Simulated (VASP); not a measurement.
# YHg (Pm-3m) in VASP: a series of runs, part 2 of 2

VASP 6.6.1. Earlier steps stand in the parts before.

## (3) Single point, r2SCAN (24.66 Å³/atom)

This run uses another cell than the first one, of 24.66 Å³/atom.

POSCAR

```
YHg
1.0
    3.6672720734      0.0000000000      0.0000000000
    0.0000000000      3.6672720734      0.0000000000
    0.0000000000      0.0000000000      3.6672720734
Y Hg
1 1
Direct
    0.5000000000      0.5000000000      0.5000000000
    0.0000000000      0.0000000000      0.0000000000
```

INCAR.step1

```
SYSTEM = YHg
PREC     = Accurate       ! precision mode
ENCUT    = 520            ! plane-wave cutoff, eV
ISMEAR   = 0              ! smearing method
SIGMA    = 0.1            ! smearing width, eV
LREAL    = .False.        ! projectors in reciprocal space
LASPH    = .True.         ! aspherical terms in the spheres
NELM     = 60             ! most SCF steps
NBANDS   = 18             ! bands
GGA      = PE             ! functional
ALGO     = Normal         ! electronic algorithm
EDIFF    = 1E-4           ! SCF threshold, eV
LWAVE    = .True.         ! write WAVECAR
LCHARG   = .False.        ! write CHGCAR
```

INCAR.step2

```
SYSTEM = YHg
PREC     = Accurate       ! precision mode
ENCUT    = 520            ! plane-wave cutoff, eV
EDIFF    = 1E-6           ! SCF threshold, eV
ISMEAR   = 0              ! smearing method
SIGMA    = 0.1            ! smearing width, eV
LREAL    = .False.        ! projectors in reciprocal space
LASPH    = .True.         ! aspherical terms in the spheres
NELM     = 60             ! most SCF steps
ALGO     = Normal         ! electronic algorithm
ISIF     = 2              ! what is computed and relaxed
LWAVE    = .False.        ! write WAVECAR
LCHARG   = .False.        ! write CHGCAR
METAGGA  = R2SCAN         ! meta-GGA
LMIXTAU  = .True.       
NBANDS   = 18             ! bands
ISTART   = 1
```

KPOINTS

```
Automatic mesh
0
Gamma
  12 12 12
  0 0 0
```

Potentials or basis: VASP PAW PBE potentials, release 64 (Y_sv, Hg).

Started as:

```
$ cat potpaw_PBE.64/Y_sv/POTCAR potpaw_PBE.64/Hg/POTCAR > POTCAR
$ cp INCAR.step1 INCAR
$ mpirun -np 1 vasp_std > vasp.out
$ cp INCAR.step2 INCAR
$ mpirun -np 1 vasp_std > vasp.out
```

OUTCAR:

```text
SYSTEM = YHg
   PREC = Accurate
   ENCUT = 520
   EDIFF = 1E-6
   ISMEAR = 0
   LREAL = .False.
   LASPH = .True.
   NELM = 60
   ISIF = 2
   METAGGA = R2SCAN
   ISTART = 1

 ion  position               nearest neighbor table
   1  0.500  0.500  0.500-   2 3.18   2 3.18   2 3.18   2 3.18   2 3.18   2 3.18   2 3.18   2 3.18

   2  0.000  0.000  0.000-   1 3.18   1 3.18   1 3.18   1 3.18   1 3.18   1 3.18   1 3.18   1 3.18

  LATTYP: Found a simple cubic cell.
 ALAT       =     3.6672720734

  Lattice vectors:

 A1 = (   3.6672720734,   0.0000000000,   0.0000000000)
 A2 = (   0.0000000000,   3.6672720734,   0.0000000000)
 A3 = (   0.0000000000,   0.0000000000,   3.6672720734)

Analysis of symmetry for initial positions (statically):
=====================================================================
 Subroutine PRICEL returns:
 Original cell was already a primitive cell.

 Routine SETGRP: Setting up the symmetry group for a
 simple cubic supercell.

 Subroutine GETGRP returns: Found 48 space group operations
[... 9 lines left out ...]

 Routine SETGRP: Setting up the symmetry group for a
 simple cubic supercell.

 Subroutine GETGRP returns: Found 48 space group operations
[... 11 lines left out ...]
                                     Primitive cell
[... 134 lines left out ...]
  ext. energy  EPLUGINS =         0.00000000
  ---------------------------------------------------
  free energy    TOTEN  =       -70.85229716 eV

  energy without entropy =      -70.84698990  energy(sigma->0) =      -70.84964353

 E-fermi :   4.2018     XC(G=0): -11.4413

 val. band max:        4.1823179968   @ k =   0.4167   0.4167   0.4167
 cond. band min:       4.2213585077   @ k =   0.1667   0.0000   0.0000
 fundamental gap:      0.0390405109
 Fermi energy:         4.2018460780

 k-point     1 :       0.0000    0.0000    0.0000
  band No.  band energies     occupation
      1     -40.6585      2.00000
      2     -19.8756      2.00000
      3     -19.8756      2.00000
      4     -19.8756      2.00000
      5      -4.3489      2.00000
      6      -4.0948      2.00000
[... 481 lines left out ...]
      5      -3.9748      2.00000
      6      -3.9309      2.00000
[... 10 lines left out ...]
     17      10.2722      0.00000
     18      11.9427      0.00000

 [... further k-points ...]
[... 5 lines left out ...]
  --------------------------------------------------------------------------------------
  -------------------------------------------------------------------------------------
  Total        0.7360367      0.7360367      0.7360367      0.0000000     -0.0000000      0.0000000
  in kB       23.9100594     23.9100594     23.9100594      0.0000000     -0.0000000      0.0000000
  external PRESSURE =      23.9100594 kB  Pullay stress =       0.0000000 kB

 VOLUME and BASIS-vectors are now :
 -----------------------------------------------------------------------------
  energy-cutoff  :      520.00
  volume of cell :       49.32
      direct lattice vectors                 reciprocal lattice vectors
     3.667272073  0.000000000  0.000000000     0.272682250  0.000000000  0.000000000
     0.000000000  3.667272073  0.000000000     0.000000000  0.272682250  0.000000000
     0.000000000  0.000000000  3.667272073     0.000000000  0.000000000  0.272682250

 POSITION                                       TOTAL-FORCE (eV/Angst)
 -----------------------------------------------------------------------------------
      1.83364      1.83364      1.83364         0.000000      0.000000      0.000000
      0.00000      0.00000      0.00000         0.000000      0.000000      0.000000
 -----------------------------------------------------------------------------------
    total drift:                               -0.000000      0.000000      0.000000

  FREE ENERGIE OF THE ION-ELECTRON SYSTEM (eV)
  ---------------------------------------------------
  free  energy   TOTEN  =       -70.8522971558 eV

  energy  without entropy=      -70.8469899030  energy(sigma->0) =      -70.84964353
```

OUTCAR.step1:

```text
SYSTEM = YHg
   PREC = Accurate
   ENCUT = 520
   ISMEAR = 0
   LREAL = .False.
   LASPH = .True.
[... 727 lines left out ...]
      1.83364      1.83364      1.83364         0.000000      0.000000      0.000000
      0.00000      0.00000      0.00000         0.000000      0.000000      0.000000
 -----------------------------------------------------------------------------------
    total drift:                               -0.000000      0.000000      0.000000

  FREE ENERGIE OF THE ION-ELECTRON SYSTEM (eV)
  ---------------------------------------------------
  free  energy   TOTEN  =        -7.6401583275 eV

  energy  without entropy=       -7.6298431764  energy(sigma->0) =       -7.63500075
```

It took 3 min on 1 thread of Intel Xeon Platinum 8488C (Sapphire Rapids), shared host; peak memory 0.24 GiB.

What came out:

```
Free energy            : -70.8523 eV
Pressure               : 2.4 GPa
Band gap on the k mesh : zero (an odd number of electrons rules out a gap without spin polarisation)
```

Levels at points of the mesh, in eV from the Fermi level:
```csv
k point,band 9,band 10,band 11,band 12,band 13,band 14,band 15,band 16
"(0.00, 0.00, 0.00)",-7.65,-7.65,0.39,0.39,4.06,4.06,4.06,4.58
"(0.50, 0.00, 0.00)",-7.58,-5.40,-3.83,0.16,1.11,1.11,3.82,5.09
"(0.50, 0.50, 0.00)",-7.21,-4.87,-0.78,-0.78,0.73,3.06,3.06,5.02
"(0.50, 0.50, 0.50)",-7.20,-2.23,-2.23,-2.23,-2.06,5.15,5.15,5.77
```

Caveat: the PAW data sets were made with another functional, which shifts forces and pressure a little; spin-orbit coupling is left out, which moves the levels of the heavy elements.
